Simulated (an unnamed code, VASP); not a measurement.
**TiPt3 in two plane-wave programs**

One calculation is typed for both programs; each brings its own data sets. How far apart do they land? The cell is taken from a series of runs on this material, whose earlier steps may have relaxed, scaled, displaced or heated it; both programs get it as it stands.

Program: the unnamed code. Level of theory: plane waves, with VASP 6.6.1 beside it; LDA. Results are calculated unless marked as measured.

### 1. Starting point

It takes space group Pm-3m (No. 221, cubic). Conventional cell: a = 3.844 Å, b = 3.844 Å, c = 3.844 Å, α = 90.00°, β = 90.00°, γ = 90.00°. Nearest to Pt lie 8 Pt at 2.72 Å and 4 Ti at 2.72 Å. Nearest to Ti lie 12 Pt at 2.72 Å. Farther neighbours are not listed.

### 2. VASP: single point, LDA

A single point takes one fixed geometry, so differences don't come from the geometry; what else differs is listed under the comparison.

Lines of VASP's logs that name or quote its potential files are left out.

The input, INCAR:

```
SYSTEM = TiPt3
PREC = Accurate
ENCUT = 500
EDIFF = 1E-06
NELM = 120
ISMEAR = -1
SIGMA = 0.05
LREAL = .FALSE.
ALGO = Normal
GGA = PW92
NBANDS = 27
LASPH = .TRUE.
LORBIT = 11
LWAVE = .FALSE.
LCHARG = .FALSE.
ISIF = 2
GGA_COMPAT = .FALSE.
```

The input, POSCAR:

```
TiPt3
1.0
    3.8443313815      0.0000000000      0.0000000000
    0.0000000000      3.8443313815      0.0000000000
    0.0000000000      0.0000000000      3.8443313815
Pt Ti
3 1
Direct
    0.5000000000      0.5000000000      0.0000000000
    0.5000000000      0.0000000000      0.5000000000
    0.0000000000      0.5000000000      0.5000000000
    0.0000000000      0.0000000000      0.0000000000
```

The input, KPOINTS:

```
Automatic mesh
0
Gamma
10 10 10
0 0 0
```

Potentials, in the order of the species: Pt and Ti_sv (LDA family, release 64).

Command:

```sh
> mpirun -np 1 vasp_std
```

Numbers of over 12 decimals in the logs are rounded to 6 here.

The log of the run:

```text
[banner, memory and clock lines left out]
running    1 mpi-ranks, on    1 nodes
 distrk:  each k-point on    1 cores,    1 groups
 distr:  one band on    1 cores,    1 groups

 POSCAR found type information on POSCAR PtTi
 POSCAR found :  2 types and       4 ions
|                                                                             |
|               ----> ADVICE to this user running VASP <----                  |
|                                                                             |
|     You enforced a specific xc type in the INCAR file but a different       |
|     [... a line on the potential file left out ...]
|     I HOPE YOU KNOW WHAT YOU ARE DOING!                                     |
|                                                                             |

 LDA part: xc-table for (Slater(with rela. corr.)+PW92), standard interpolation
 POSCAR, INCAR and KPOINTS ok, starting setup
 FFT: planning ... GRIDC
 FFT: planning ... GRID_SOFT
 FFT: planning ... GRID
 WAVECAR not read
 entering main loop
       N       E                     dE             d eps       ncg     rms          rms(c)
DAV:   1     0.372382571923E+03    0.37238E+03   -0.20706E+04  3024   0.164E+03
DAV:   2    -0.668466953674E+01   -0.37907E+03   -0.36524E+03  3167   0.422E+02
DAV:   3    -0.366207863759E+02   -0.29936E+02   -0.28373E+02  3997   0.107E+02
DAV:   4    -0.376926761303E+02   -0.10719E+01   -0.10663E+01  3742   0.198E+01
DAV:   5    -0.377222754857E+02   -0.29599E-01   -0.29588E-01  3842   0.314E+00    0.253E+01
DAV:   6    -0.357440498136E+02    0.19782E+01   -0.13288E+01  3830   0.300E+01    0.135E+01
DAV:   7    -0.356430764999E+02    0.10097E+00   -0.20205E+01  4184   0.304E+01    0.116E+01
DAV:   8    -0.347088445730E+02    0.93423E+00   -0.11985E+00  3760   0.103E+01    0.459E+00
DAV:   9    -0.346502586010E+02    0.58586E-01   -0.14671E+00  4466   0.719E+00    0.273E+00
DAV:  10    -0.345797181971E+02    0.70540E-01   -0.29966E-01  3996   0.407E+00    0.394E-01
DAV:  11    -0.345835139309E+02   -0.37957E-02   -0.75029E-03  4048   0.679E-01    0.636E-01
DAV:  12    -0.345793934132E+02    0.41205E-02   -0.17184E-02  4222   0.876E-01    0.193E-02
DAV:  13    -0.345794110264E+02   -0.17613E-04   -0.22777E-04  3388   0.109E-01    0.166E-02
DAV:  14    -0.345794123461E+02   -0.13197E-05   -0.35278E-05  4240   0.430E-02    0.157E-02
DAV:  15    -0.345794098127E+02    0.25335E-05   -0.86053E-06  3523   0.243E-02    0.207E-03
DAV:  16    -0.345794097888E+02    0.23851E-07   -0.29231E-07  1822   0.346E-03
   1 F= -.34579410E+02 E0= -.34574057E+02  d E =-.107054E-01
```

From OUTCAR (step 2):

```text
ion  position               nearest neighbor table
   1  0.500  0.500  0.000-   2 2.72   3 2.72   4 2.72   2 2.72   3 2.72   2 2.72   4 2.72   2 2.72
                             3 2.72   4 2.72   3 2.72   4 2.72
   2  0.500  0.000  0.500-   1 2.72   3 2.72   4 2.72   1 2.72   4 2.72   1 2.72   3 2.72   1 2.72
                             3 2.72   4 2.72   4 2.72   3 2.72
   3  0.000  0.500  0.500-   1 2.72   2 2.72   4 2.72   1 2.72   4 2.72   2 2.72   4 2.72   4 2.72
                             1 2.72   2 2.72   1 2.72   2 2.72
   4  0.000  0.000  0.000-   1 2.72   2 2.72   3 2.72   2 2.72   3 2.72   1 2.72   3 2.72   3 2.72
                             1 2.72   2 2.72   2 2.72   1 2.72

  LATTYP: Found a simple cubic cell.
 ALAT       =     3.8443313815

 Subroutine GETGRP returns: Found 48 space group operations
 (whereof 48 operations were pure point group operations)

The static configuration has the point symmetry O_h .

 Found     56 irreducible k-points:

   k-points           NKPTS =     56   k-points in BZ     NKDIM =     56   number of bands    NBANDS=     27

   dimension x,y,z NGX =    28 NGY =   28 NGZ =   28
   dimension x,y,z NGXF=    56 NGYF=   56 NGZF=   56

   ENCUT  =  500.0 eV  36.75 Ry    6.06 a.u.   7.01  7.01  7.01*2*pi/ulx,y,z

   NELECT =      42.0000    total number of electrons

 k-points in reciprocal lattice and weights: Automatic mesh
   0.00000000  0.00000000  0.00000000       0.001
   0.10000000  0.00000000  0.00000000       0.006
   0.20000000  0.00000000  0.00000000       0.006
   0.30000000  0.00000000  0.00000000       0.006
   0.40000000  0.00000000  0.00000000       0.006
   0.50000000  0.00000000  0.00000000       0.003
   0.10000000  0.10000000  0.00000000       0.012
   0.20000000  0.10000000  0.00000000       0.024
   0.30000000  0.10000000  0.00000000       0.024
[...]
0.50000000  0.50000000  0.40000000       0.006
   0.50000000  0.50000000  0.50000000       0.001

 average (electrostatic) potential at core
       1 -62.4126       2 -62.4126       3 -62.4126       4 -69.6412

 E-fermi :  12.4657

 k-point     1 :       0.0000    0.0000    0.0000
  band No.  band energies     occupation
    ...
     13       8.6116      2.00000
     14       8.6116      2.00000
     15      10.7017      2.00000
     16      10.7017      2.00000
     17      11.9576      1.99992
     18      12.5508      0.30865
     19      12.5508      0.30865
     20      12.5508      0.30865
     21      13.9417      0.00000
     22      13.9417      0.00000
    ...

 k-point     2 :       0.1000    0.0000    0.0000
  band No.  band energies     occupation
    ...
     15      10.5764      2.00000
     16      10.7209      2.00000
     17      11.8239      1.99999
     18      11.9005      1.99998
     19      11.9005      1.99998
     20      12.5512      0.30648
     21      13.2684      0.00000
     22      13.8498      0.00000
     23      13.8498      0.00000
     24      13.8715      0.00000
    ...

 k-point     3 :       0.2000    0.0000    0.0000
  band No.  band energies     occupation
    ...
     16      10.7610      2.00000
     17      10.8172      2.00000
     18      10.8172      2.00000
     19      11.4358      2.00000
     20      11.8897      1.99998
     21      12.5522      0.30131
     22      13.3972      0.00000
     23      13.3972      0.00000
     24      13.6929      0.00000
     25      13.7275      0.00000
    ...

  Total        2.5925315      2.5925315      2.5925315      0.0000000     -0.0000000      0.0000000
  in kB       73.1092231     73.1092231     73.1092231      0.0000000     -0.0000000      0.0000000
  external PRESSURE =      73.1092231 kB  Pullay stress =       0.0000000 kB

  energy-cutoff  :      500.00
  volume of cell :       56.81
      direct lattice vectors                 reciprocal lattice vectors
     3.844331381  0.000000000  0.000000000     0.260123257  0.000000000  0.000000000
     0.000000000  3.844331381  0.000000000     0.000000000  0.260123257  0.000000000
     0.000000000  0.000000000  3.844331381     0.000000000  0.000000000  0.260123257

 POSITION                                       TOTAL-FORCE (eV/Angst)
 -----------------------------------------------------------------------------------
      1.92217      1.92217      0.00000         0.000000      0.000000      0.000000
      1.92217      0.00000      1.92217         0.000000      0.000000      0.000000
      0.00000      1.92217      1.92217         0.000000      0.000000      0.000000
      0.00000      0.00000      0.00000         0.000000      0.000000      0.000000
 -----------------------------------------------------------------------------------
    total drift:                                0.000000      0.000000      0.000000

  FREE ENERGIE OF THE ION-ELECTRON SYSTEM (eV)
  ---------------------------------------------------
  free  energy   TOTEN  =       -34.5794097888 eV

  energy  without entropy=      -34.5687044385  energy(sigma->0) =      -34.57405711

 total charge
# of ion       s       p       d       tot
------------------------------------------
    1        0.727   0.732   8.115   9.574
    2        0.727   0.732   8.115   9.574
    3        0.727   0.732   8.115   9.574
    4        2.225   6.180   1.869  10.275
--------------------------------------------------
tot          4.405   8.376  26.216  38.996

[... 3 further parts left out ...]
```

The run ends at a pressure of 7.31 GPa.

### 3. The unnamed code: single point, LDA

The unnamed code runs on its default PAW (the set named soft_2) files.

The same cell, functional (in two slightly different forms), mesh and smearing now go to the unnamed code, which takes its cutoff from its data sets.

The input, input.yaml:

```yaml
crystal:
  lattice:
    - [3.8443313815, 0.0, 0.0]
    - [0.0, 3.8443313815, 0.0]
    - [0.0, 0.0, 3.8443313815]
  atoms:
    - { symbol: Pt, position: [0.5, 0.5, 0.0] }
    - { symbol: Pt, position: [0.5, 0.0, 0.5] }
    - { symbol: Pt, position: [0.0, 0.5, 0.5] }
    - { symbol: Ti, position: [0.0, 0.0, 0.0] }
kpoints:
  mp_grid: { grid: [10, 10, 10] }
  band_path:
    path:
      - [[0.0, 0.0, 0.0], [0.0, 0.5, 0.0], [0.5, 0.5, 0.0], [0.0, 0.0, 0.0], [0.5, 0.5, 0.5], [0.0, 0.5, 0.0]]
      - [[0.5, 0.5, 0.5], [0.5, 0.5, 0.0]]
    npoints: 15
scf:
  occupations: { method: fermi_dirac, width: 0.05 }
  n_extra_bands: 12
hamiltonian:
  xc: lda
  pseudopotentials: { kind: paw }
output:
  forces: true
  stress: true
  dos:
    projected: true
    de: 0.05
    e_range: [-30, 12]
    nscf_kmesh: { grid: [16, 16, 16] }
  fatbands: true
```

Command:

```sh
> dft run input.yaml --threads 4 --pin off --max-ram 12288MiB --backend cpu --events-out ev --progress --plain --runs-dir out
```

The log of the run:

```text
scf.n_extra_bands = 12 over 33 filled bands (N_el = 66.0): the run solves 45 bands
Engine: dft, x86_64-unknown-linux-gnu
Pseudopotentials: kind: paw
Pseudopotential: Pt, paw, valence charge 18, recommended cutoff 420 eV (normal), Pt.paw
Pseudopotential: Ti, paw, valence charge 12, recommended cutoff 420 eV (normal), Ti.paw
Functional definition: SPW92
  exchange = slater_x
  correlation = pw_c
Crystal: 4 atoms, lattice volume = 56.815 Å³
Basis set: ecut = 420 eV, 1141 PW (Γ)
Bands: 45, of which v1, the nominal top of the filled ones, is band 33 counted from 1 (32 counted from 0)
Symmetry: 48 space group operations
Space group: Pm-3m (ITA 221), of the structure as read, at distance tolerance 3.8e-5 Å
k-points: 56 of 1000
Non-local potential: Pt, projectors of the file, l = 0: 3, l = 1: 2, l = 2: 2, l = 3: 1
Non-local potential: Ti, projectors of the file, l = 0: 3, l = 1: 2, l = 2: 3, l = 3: 1
PAW form: soft (Blöchl's): semilocal exchange-correlation on the pseudo side does not see the compensation charge
PAW frozen core: Pt, regenerated for the run's functional, and the local potential with it (the file was generated under x = pbe(κ = 0.804, μ = 0.219515), c = pbe(β = 0.066725))
PAW frozen core: Ti, regenerated for the run's functional, and the local potential with it (the file was generated under x = pbe(κ = 0.804, μ = 0.219515), c = pbe(β = 0.066725))
PAW one-centre angular grid: Pt, 590 points (default); XC on 64 Gauss nodes
PAW one-centre angular grid: Ti, 590 points (default); XC on 64 Gauss nodes
Initial density: superposition of atomic densities (neutral atoms: chi_scale 0, normalization atom), corrected by the library's trained network
Initial wavefunctions: pseudopotential atomic-orbital guess
Functional: x = slater, c = lda
SCF iter   1: F=—  HF=-39188.870304 eV  |F-HF|=—  |Δ(HF+E_count)|=         —  Δρ=1.73e-2  dr2=2.22e-1  ethr=1.77e-3  ⟨swp⟩=5.9  Hψ=9123  notcnv=0  defer=9
preconditioner: auto → Kerker (q_TF=auto, 2.797 Å⁻¹)  [metal: Δε(μ)=0.016 eV  Ē_g=9.868 eV  σ=0.050 eV  W_gap=0.08  n_scr=18 (ndim 8)  ℏωp=28.7 eV  f_vac=0.000  D(μ)=1.00/eV (n_scr^D=6)]
SCF iter   2: F=—  HF=-39188.855940 eV  |F-HF|=—  |Δ(HF+E_count)|=   1.44e-2  Δρ=9.28e-3  dr2=7.03e-2  ethr=3.37e-4  ⟨swp⟩=2.0  Hψ=3416  notcnv=0  defer=137
SCF iter   3: F=—  HF=-39188.848555 eV  |F-HF|=—  |Δ(HF+E_count)|=   7.39e-3  Δρ=7.56e-4  dr2=2.63e-4  ethr=1.07e-4  ⟨swp⟩=2.0  Hψ=2813  notcnv=0  defer=139
SCF iter   4: F=—  HF=-39188.848562 eV  |F-HF|=—  |Δ(HF+E_count)|=   6.98e-6  Δρ=1.46e-4  dr2=1.88e-5  ethr=3.98e-7  ⟨swp⟩=2.1  Hψ=3500  notcnv=0  defer=139
SCF iter   5: F=—  HF=-39188.848558 eV  |F-HF|=—  |Δ(HF+E_count)|=   4.23e-6  Δρ=3.20e-5  dr2=5.83e-7  ethr=2.84e-8  ⟨swp⟩=1.0  Hψ=2375  notcnv=0  defer=139
SCF iter   6: F=-39188.848557 eV  HF=-39188.848557 eV  |F-HF|=4.71e-8  |Δ(HF+E_count)|=   1.81e-7  Δρ=8.85e-6  dr2=7.47e-8  ethr=1.52e-10  ⟨swp⟩=8.5  Hψ=10072  notcnv=0
SCF 1 converged in 6 iterations: F = -39188.848557 eV  dr2 = 7.47e-8
  greatest PAW one-centre occupation: 1.000 electrons in one spin orbital (limit 2), on the Pt atom at site 1 (counted from 0), in its partial waves of l = 0
NSCF: frozen V_eff on 92 k-points
NSCF: frozen V_eff on 165 k-points
SCF converged after 6 iterations
Free energy (F): -39188.848557 eV
Harris-Foulkes:  -39188.848557 eV  (|F-HF|=4.71e-8)
Internal energy: -39188.837887 eV  (E = F + TS)
E sigma→0 (E₀):  -39188.843222 eV
Entropy (-TS):   -0.010670 eV (-2.667 meV/atom)
Fermi energy:    23.428345 eV
--- Per-component energies (eV) ---
  E_band       = -482.678215
  E_kinetic    = 2197.916108
  E_local      = -5057.340305  (includes V_loc(G=0)·N_el)
  E_nonlocal   = 627.884275
  E_hartree    = 1921.739471
  E_xc         = -884.529104
  E_vxc        = -1038.573919  (∫ρ·V_xc dr)
  E_paw        = -28531.272614  (= ΣΔE_a)
  E_vpaw       = -1056.037111  (= ΣTr[D̂ρ^β])
  E_aug_tail   = 0.000585  (compensation charges beyond the density's cutoff)
  E_ewald      = -9464.953862
  E_core_change = 1.717559  (= ΣΔE_core)
  E_smearing   = -0.010670  (= −TS)
  E_closure    = -0.000000  (closes the sum)
  Σ components = -39188.848557   (vs F -39188.848557, Δ=0.00e0)
--- Forces (eV/Å), atoms counted from 1 ---
  atom   1  Pt     0.00000000    -0.00000000     0.00000000
  atom   2  Pt     0.00000000    -0.00000000     0.00000000
  atom   3  Pt     0.00000000     0.00000000     0.00000000
  atom   4  Ti     0.00000000     0.00000000    -0.00000000
  max |Σ_I F_I| component: 1.95e-28 eV/Å
--- Stress (GPa, compression-positive) ---
        6.700084      -0.000000       0.000000
        0.000000       6.700084       0.000000
        0.000000       0.000000       6.700084
  P = ⅓ Tr σ = 6.7001 GPa (67.001 kbar)
--- Band table (eV; the first three rows and the last of 56) ---
  k-point 0: bands = [... 29 lower, 23.5134, 23.5134, 23.5134, 24.9082, 24.9082, 25.0067, 25.0067, 25.0067, ... 8 higher]
  k-point 1: bands = [... 29 lower, 22.8574, 22.8574, 23.5138, 24.2055, 24.8080, 24.8080, 24.8382, 24.9752, ... 8 higher]
  k-point 2: bands = [... 29 lower, 21.7722, 22.4024, 22.8205, 23.5149, 24.3612, 24.3612, 24.6601, 24.6935, ... 8 higher]
  k-point 55: bands = [... 29 lower, 22.6839, 22.6839, 22.6839, 22.9859, 22.9859, 22.9859, 24.7233, 24.7233, ... 8 higher]
```

Elapsed: 8 s, on 4 threads of Intel Xeon Platinum 8259CL at 2.50GHz (Skylake/Cascade Lake), shared host; peak memory 0.54 GiB.

The column dr2 measures how far the density is from self-consistency, as an energy; F and HF (Harris–Foulkes) agree once it is small.

### 4. Side by side

Known differences besides the potentials themselves: the data sets hold 66 valence electrons in the unnamed code (on its default PAW (the set named soft_2) files) and 42 in VASP; the cutoff is 420 eV in the unnamed code and 500 eV in VASP; VASP's log shows a relativistic correction to its local exchange, the unnamed code's none. Total energies have different zeros and are not compared.

Compared:

```
      quantity  unnamed  VASP  difference
pressure (GPa)    6.70  7.31       -0.61
```

### 5. Outcome

```
difference in pressure (single point, LDA) : -0.61 GPa
```

The difference in pressure is -0.61 GPa (single point, LDA), within the 1 GPa picked in this series as the mark of a large difference. The data sets hold unlike numbers of valence electrons (66 in the unnamed code and 42 in VASP), so part of the differences may come from the potentials. Such differences can come from data sets, numerical settings and the points named under the comparisons, not from the functional's error against experiment.

[Lines on the potential files, build, host, timing and source positions are cut from VASP's logs without a mark.]

[Logs are printed without paths, hosts, clocks, repeated set-up lines and the standing remarks that a program may print on its own settings, such as how far it seeks lower states.]

[Hosts, paths, dates, database ids (printed as entryN), source tags and the programs' standing remarks are cut or masked in the printed files.]

[VASP runs that did not converge can be left out without a line of their own.]
